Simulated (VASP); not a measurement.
# ZrHg (P4/mmm) in VASP: notebook

Runs on ZrHg. Level: PBEsol. Tasks: single point, relaxation of shape and atoms at fixed volume.

Everything below comes from runs of VASP 6.6.1. Logs are shortened: lines on timing, memory, paths and dates and some standing lists are left out, and cuts for length are marked.

### 1 The cell of the first run

The structure is tetragonal, space group P4/mmm (No. 123). Conventional cell: a = 3.138 Å, b = 3.138 Å, c = 4.282 Å, α = 90.00°, β = 90.00°, γ = 90.00°. Within 4.1 Å of Zr (site symmetry 4/mmm) lie 8 Hg at 3.08 Å and 4 Zr at 3.14 Å. Hg (site symmetry 4/mmm) has 8 Zr at 3.08 Å and 4 Hg at 3.14 Å within 4.1 Å.

### 2 Single point, PBEsol (21.09 Å³/atom)

File INCAR:

```
PREC = Accurate ; ENCUT = 520
EDIFF = 1E-7 ; ISMEAR = 0
SIGMA = 0.1 ; LREAL = F
LASPH = T ; NELM = 100
ALGO = Fast ; ISIF = 2
LWAVE = F ; LCHARG = F
GGA = PS ; NBANDS = 19
```

File KPOINTS:

```
Automatic mesh
0
Gamma
  14 14 10
```

File POSCAR:

```
ZrHg
1.0
    3.1382854486      0.0000000000      0.0000000000
    0.0000000000      3.1382854486      0.0000000000
    0.0000000000      0.0000000000      4.2819265277
Zr Hg
1 1
Direct
    0.5000000000      0.5000000000      0.5000000000
    0.0000000000      0.0000000000      0.0000000000
```

Potentials or basis: VASP PAW PBE potentials, release 64 (Zr_sv, Hg).

Started as:

```
$ cat potpaw_PBE.64/Zr_sv/POTCAR potpaw_PBE.64/Hg/POTCAR > POTCAR
$ mpirun -np 1 vasp_std > vasp.out
```

OUTCAR:

```text
PREC = Accurate
   ENCUT = 520
   EDIFF = 1E-7
   ISMEAR = 0
   LREAL = F
   LASPH = T
   NELM = 100
   ISIF = 2
   GGA = PS

 ion  position               nearest neighbor table
   1  0.500  0.500  0.500-   2 3.08   2 3.08   2 3.08   2 3.08   2 3.08   2 3.08   2 3.08   2 3.08

   2  0.000  0.000  0.000-   1 3.08   1 3.08   1 3.08   1 3.08   1 3.08   1 3.08   1 3.08   1 3.08

  LATTYP: Found a simple tetragonal cell.
 ALAT       =     3.1382854486
 C/A-ratio  =     1.3644158882

  Lattice vectors:

 A1 = (   3.1382854486,   0.0000000000,   0.0000000000)
 A2 = (   0.0000000000,   3.1382854486,   0.0000000000)
 A3 = (   0.0000000000,   0.0000000000,   4.2819265277)

Analysis of symmetry for initial positions (statically):
=====================================================================
 Subroutine PRICEL returns:
 Original cell was already a primitive cell.

 Routine SETGRP: Setting up the symmetry group for a
 simple tetragonal supercell.

 Subroutine GETGRP returns: Found 16 space group operations
 (whereof 16 operations were pure point group operations)
 out of a pool of 16 trial point group operations.

The static configuration has the point symmetry D_4h.

Analysis of symmetry for dynamics (positions and initial velocities):
=====================================================================
 Subroutine PRICEL returns:
 Original cell was already a primitive cell.

 Routine SETGRP: Setting up the symmetry group for a
 simple tetragonal supercell.

 Subroutine GETGRP returns: Found 16 space group operations
 (whereof 16 operations were pure point group operations)
 out of a pool of 16 trial point group operations.

The dynamic configuration has the point symmetry D_4h.

 Subroutine INISYM returns: Found 16 space group operations
 (whereof 16 operations are pure point group operations),
 and found     1 'primitive' translations

----------------------------------------------------------------------------------------

                                     Primitive cell

  volume of cell :      42.1720

  direct lattice vectors                    reciprocal lattice vectors
     3.138285449  0.000000000  0.000000000     0.318645329  0.000000000  0.000000000
     0.000000000  3.138285449  0.000000000     0.000000000  0.318645329  0.000000000
     0.000000000  0.000000000  4.281926528     0.000000000  0.000000000  0.233539738

  length of vectors
     3.138285449  3.138285449  4.281926528     0.318645329  0.318645329  0.233539738

  position of ions in fractional coordinates (direct lattice)
     0.500000000  0.500000000  0.500000000
     0.000000000  0.000000000  0.000000000

  ion indices of the primitive-cell ions
   primitive index   ion index
                 1           1
                 2           2

----------------------------------------------------------------------------------------

 KPOINTS: Automatic mesh

Automatic generation of k-mesh.
 Grid dimensions read from file:
 generate k-points for:   14   14   10

 Generating k-lattice:

  Cartesian coordinates                     Fractional coordinates (reciprocal lattice)
     0.022760381  0.000000000  0.000000000     0.071428571  0.000000000  0.000000000
     0.000000000  0.022760381  0.000000000     0.000000000  0.071428571  0.000000000
     0.000000000  0.000000000  0.023353974     0.000000000  0.000000000  0.100000000

  Length of vectors
     0.022760381  0.022760381  0.023353974

  Shift w.r.t. Gamma in fractional coordinates (k-lattice)
     0.000000000  0.000000000  0.000000000

 Subroutine IBZKPT returns following result:
 ===========================================

 Found    216 irreducible k-points:

 Following reciprocal coordinates:
            Coordinates               Weight
  0.000000  0.000000  0.000000      1.000000
  0.071429  0.000000  0.000000      4.000000
  0.142857  0.000000  0.000000      4.000000
  0.214286  0.000000  0.000000      4.000000
  0.285714  0.000000  0.000000      4.000000
  0.357143  0.000000  0.000000      4.000000
[... 16 lines left out ...]
  0.285714  0.214286  0.000000      8.000000
  0.357143  0.214286  0.000000      8.000000
 [... further k-points ...]
   k-points           NKPTS =    216   k-points in BZ     NKDIM =    216   number of bands    NBANDS=     19
   number of dos      NEDOS =    301   number of ions     NIONS =      2
   total plane-waves  NPLWV =  18432
   dimension x,y,z NGX =    24 NGY =   24 NGZ =   32
   dimension x,y,z NGXF=    48 NGYF=   48 NGZF=   64
   ions per type =               1   1
   NGX,Y,Z   is equivalent  to a cutoff of  12.71, 12.71, 12.42 a.u.
   NGXF,Y,Z  is equivalent  to a cutoff of  25.43, 25.43, 24.85 a.u.
 SYSTEM =  unknown system
   PREC   = accura    normal or accurate (medium, high low for compatibility)
   ISTART =      0    job   : 0-new  1-cont  2-samecut
   ICHARG =      2    charge: 1-file 2-atom 10-const
   ISPIN  =      1    spin polarized calculation?
   LNONCOLLINEAR =      F non collinear calculations
   LSORBIT =      F    spin-orbit coupling
   LASPH  =      T    aspherical Exc in radial PAW
   ENCUT  =  520.0 eV  38.22 Ry    6.18 a.u.   5.84  5.84  7.96*2*pi/ulx,y,z
   NELM   =    100;   NELMIN=  2; NELMDL= -5     # of ELM steps
   EDIFF  = 0.1E-06   stopping-criterion for ELM
   LREAL  =      F    real-space projection
   EDIFFG = 0.1E-05   stopping-criterion for IOM
   NSW    =      0    number of steps for IOM
   IBRION =     -1    ionic relax: 0-MD 1-quasi-New 2-CG
   NFREE  =      0    steps in history (QN), initial steepest desc. (CG)
   ISIF   =      2    stress and relaxation
   ISYM   =      2    0-nonsym 1-usesym 2-fastsym
   POTIM  = 0.5000    time-step for ionic-motion
   TEBEG  =    0.0;   TEEND  =   0.0 temperature during run
   PSTRESS=    0.0 pullay stress
   NELECT =      24.0000    total number of electrons
   NUPDOWN=      -1.0000    fix difference up-down
   EMIN   =  10.00;   EMAX   =-10.00  energy-range for DOS
   EFERMI =   0.00;   METHOD = LEGACY
   ISMEAR =     0;   SIGMA  =   0.10  broadening in eV -4-tet -1-fermi 0-gaus
   EFERMI_NEDOS =   21; number of points for ismear=-14 and -15
   IALGO  =     68    algorithm
   IMIX   =      4    mixing-type and parameters
     AMIX     =   0.40;   BMIX     =  1.00
     AMIX_MAG =   1.60;   BMIX_MAG =  1.00
  volume/ion in A,a.u.               =      21.09       142.30
  Fermi-wavevector in a.u.,A,eV,Ry     =   1.356659  2.563713 25.041827  1.840522
  Thomas-Fermi vector in A             =   2.483643
   LORBIT       =      0    0 simple, 1 ext, 2 COOP (PROOUT), +10 PAW based schemes
   GGA     = PS    functional components
   LHFCALC =     F    Hartree Fock is set to
   AEXX    =    0.0000 exact exchange contribution
   IVDW    =     0    specifies the selected vdW correction
   LEPSILON=     F    determine dielectric tensor
   LRPA    =     F    only Hartree local field effects (RPA)
 non-spin polarized calculation
 RMM-DIIS sequential band-by-band and
 Gauss-broadening in eV      SIGMA  =   0.10
  energy-cutoff  :      520.00
  volume of cell :       42.17
 maximum number of plane-waves:      1160
 NGX is ok and might be reduce to    24
   NGX = 11   NGY = 11   NGZ = 15

 number of electron      24.0000001 magnetization

 Free energy of the ion-electron system (eV)
  ---------------------------------------------------
  ext. energy  EPLUGINS =         0.00000000
  ---------------------------------------------------
  free energy    TOTEN  =       -10.24866421 eV

  energy without entropy =      -10.23681411  energy(sigma->0) =      -10.24273916

 E-fermi :   6.8701     XC(G=0): -11.7062

 val. band max:        6.8690523218   @ k =   0.2857   0.0714   0.4000
 cond. band min:       6.8729697189   @ k =   0.2857   0.1429   0.0000
 fundamental gap:      0.0039173971
 Fermi energy:         6.8700629944

 k-point     1 :       0.0000    0.0000    0.0000
  band No.  band energies     occupation
      1     -42.0249      2.00000
      2     -20.2053      2.00000
      3     -19.7080      2.00000
      4     -19.7080      2.00000
      5      -1.9613      2.00000
      6      -1.3314      2.00000
[... 11 lines left out ...]
     18      14.8149      0.00000
     19      14.9177      0.00000

 k-point     2 :       0.0714    0.0000    0.0000
  band No.  band energies     occupation
      1     -42.0220      2.00000
      2     -20.2021      2.00000
      3     -19.7411      2.00000
      4     -19.7053      2.00000
      5      -1.8636      2.00000
      6      -1.2904      2.00000
[... 11 lines left out ...]
     18      15.0940      0.00000
     19      15.5713      0.00000

 k-point     3 :       0.1429    0.0000    0.0000
  band No.  band energies     occupation
      1     -42.0136      2.00000
      2     -20.1929      2.00000
      3     -19.8327      2.00000
      4     -19.6977      2.00000
      5      -1.6131      2.00000
      6      -1.1370      2.00000
[... 11 lines left out ...]
     18      15.7966      0.00000
     19      15.8221      0.00000

 k-point     4 :       0.2143    0.0000    0.0000
  band No.  band energies     occupation
      1     -42.0014      2.00000
      2     -20.1797      2.00000
      3     -19.9628      2.00000
      4     -19.6866      2.00000
      5      -1.3782      2.00000
      6      -0.7491      2.00000
[... 11 lines left out ...]
     18      15.7552      0.00000
     19      16.7453      0.00000

 k-point     5 :       0.2857    0.0000    0.0000
  band No.  band energies     occupation
      1     -41.9879      2.00000
      2     -20.1649      2.00000
      3     -20.1040      2.00000
      4     -19.6743      2.00000
      5      -1.2394      2.00000
      6      -0.5243      2.00000
[... 11 lines left out ...]
     18      15.4801      0.00000
     19      17.8715      0.00000

 k-point     6 :       0.3571    0.0000    0.0000
  band No.  band energies     occupation
      1     -41.9757      2.00000
      2     -20.2285      2.00000
      3     -20.1516      2.00000
      4     -19.6633      2.00000
      5      -1.1473      2.00000
      6      -0.6314      2.00000
[... 11 lines left out ...]
     18      15.0296      0.00000
     19      18.5561      0.00000

 k-point     7 :       0.4286    0.0000    0.0000
  band No.  band energies     occupation
      1     -41.9672      2.00000
      2     -20.3133      2.00000
      3     -20.1423      2.00000
      4     -19.6556      2.00000
      5      -1.0901      2.00000
      6      -0.7058      2.00000
[... 11 lines left out ...]
     18      15.5043      0.00000
     19      18.4761      0.00000

 k-point     8 :       0.5000    0.0000    0.0000
  band No.  band energies     occupation
      1     -41.9642      2.00000
      2     -20.3433      2.00000
      3     -20.1390      2.00000
      4     -19.6528      2.00000
      5      -1.0704      2.00000
      6      -0.7319      2.00000
[... 256 lines left out ...]
 k-point    20 :       0.4286    0.1429    0.0000
  band No.  band energies     occupation
      1     -41.9563      2.00000
      2     -20.2958      2.00000
      3     -20.1281      2.00000
      4     -19.7722      2.00000
      5      -0.7897      2.00000
      6      -0.7518      2.00000
[... 11 lines left out ...]
     18      15.8035      0.00000
     19      17.1970      0.00000

 k-point    21 :       0.5000    0.1429    0.0000
  band No.  band energies     occupation
      1     -41.9533      2.00000
      2     -20.3255      2.00000
      3     -20.1247      2.00000
      4     -19.7690      2.00000
      5      -0.7795      2.00000
      6      -0.7670      2.00000
[... 11 lines left out ...]
     18      16.8647      0.00000
     19      16.9793      0.00000

 k-point    22 :       0.2143    0.2143    0.0000
  band No.  band energies     occupation
      1     -41.9783      2.00000
      2     -20.1525      2.00000
      3     -19.9457      2.00000
      4     -19.9239      2.00000
      5      -0.7063      2.00000
      6      -0.6559      2.00000
[... 11 lines left out ...]
     18      13.6116      0.00000
     19      16.9605      0.00000

 k-point    23 :       0.2857    0.2143    0.0000
  band No.  band energies     occupation
      1     -41.9650      2.00000
      2     -20.1368      2.00000
      3     -20.0733      2.00000
      4     -19.9180      2.00000
      5      -0.6804      2.00000
      6      -0.6007      2.00000
[... 11 lines left out ...]
     18      14.2775      0.00000
     19      16.9385      0.00000

 k-point    24 :       0.3571    0.2143    0.0000
  band No.  band energies     occupation
      1     -41.9530      2.00000
      2     -20.1945      2.00000
      3     -20.1227      2.00000
      4     -19.9040      2.00000
      5      -0.7194      2.00000
      6      -0.7115      2.00000
[... 11 lines left out ...]
     18      14.9767      0.00000
     19      16.7901      0.00000

 [... further k-points ...]

------------------------ aborting loop because EDIFF is reached ----------------------------------------

  FORCE on cell =-STRESS in cart. coord.  units (eV):
  Direction    XX          YY          ZZ          XY          YZ          ZX
  --------------------------------------------------------------------------------------
  -------------------------------------------------------------------------------------
  Total       -0.7381578     -0.7381578     -0.7711643      0.0000000     -0.0000000      0.0000000
  in kB      -28.0437263    -28.0437263    -29.2976899      0.0000000     -0.0000000      0.0000000
  external PRESSURE =     -28.4617142 kB  Pullay stress =       0.0000000 kB

 VOLUME and BASIS-vectors are now :
 -----------------------------------------------------------------------------
  energy-cutoff  :      520.00
  volume of cell :       42.17
      direct lattice vectors                 reciprocal lattice vectors
     3.138285449  0.000000000  0.000000000     0.318645329  0.000000000  0.000000000
     0.000000000  3.138285449  0.000000000     0.000000000  0.318645329  0.000000000
     0.000000000  0.000000000  4.281926528     0.000000000  0.000000000  0.233539738

 POSITION                                       TOTAL-FORCE (eV/Angst)
 -----------------------------------------------------------------------------------
      1.56914      1.56914      2.14096         0.000000      0.000000      0.000000
      0.00000      0.00000      0.00000         0.000000      0.000000      0.000000
 -----------------------------------------------------------------------------------
    total drift:                                0.000000      0.000000     -0.000000

  FREE ENERGIE OF THE ION-ELECTRON SYSTEM (eV)
  ---------------------------------------------------
  free  energy   TOTEN  =       -10.2486642120 eV

  energy  without entropy=      -10.2368141126  energy(sigma->0) =      -10.24273916
```

Run time: 67 s. Hardware: 1 thread of Intel Xeon 6975P-C (Granite Rapids), shared host; peak memory 0.29 GiB.

Results:

```
Free energy            : -10.2487 eV
Pressure               : -2.8 GPa
Band gap on the k mesh : zero (bands 12 and 13 overlap by 1.36 eV)
```

Stress tensor (GPa, compression positive):
```
-2.80  0.00  0.00
 0.00 -2.80  0.00
 0.00  0.00 -2.93
```

Levels at points of the mesh, in eV from the Fermi level:
| k point | band 10 | band 11 | band 12 | band 13 | band 14 | band 15 |
| --- | --- | --- | --- | --- | --- | --- |
| (0.00, 0.00, 0.00) | -6.59 | -0.85 | -0.66 | 1.31 | 3.28 | 3.28 |
| (0.50, 0.00, 0.00) | -3.65 | -3.63 | -1.47 | -0.59 | 1.77 | 3.10 |
| (0.50, 0.50, 0.00) | -2.85 | 0.57 | 0.57 | 1.56 | 1.56 | 1.88 |
| (0.00, 0.00, 0.50) | -6.30 | -4.46 | -1.15 | 1.09 | 1.99 | 1.99 |
| (0.50, 0.00, 0.50) | -4.19 | -1.35 | -0.51 | -0.11 | 2.46 | 2.96 |
| (0.50, 0.50, 0.50) | -2.70 | -2.04 | -2.04 | 0.01 | 2.69 | 5.82 |

Caveat: the PAW data sets were made with another functional, which shifts forces and pressure a little; spin-orbit coupling is left out, which moves the levels of the heavy elements.

[end of part 1 of 2]
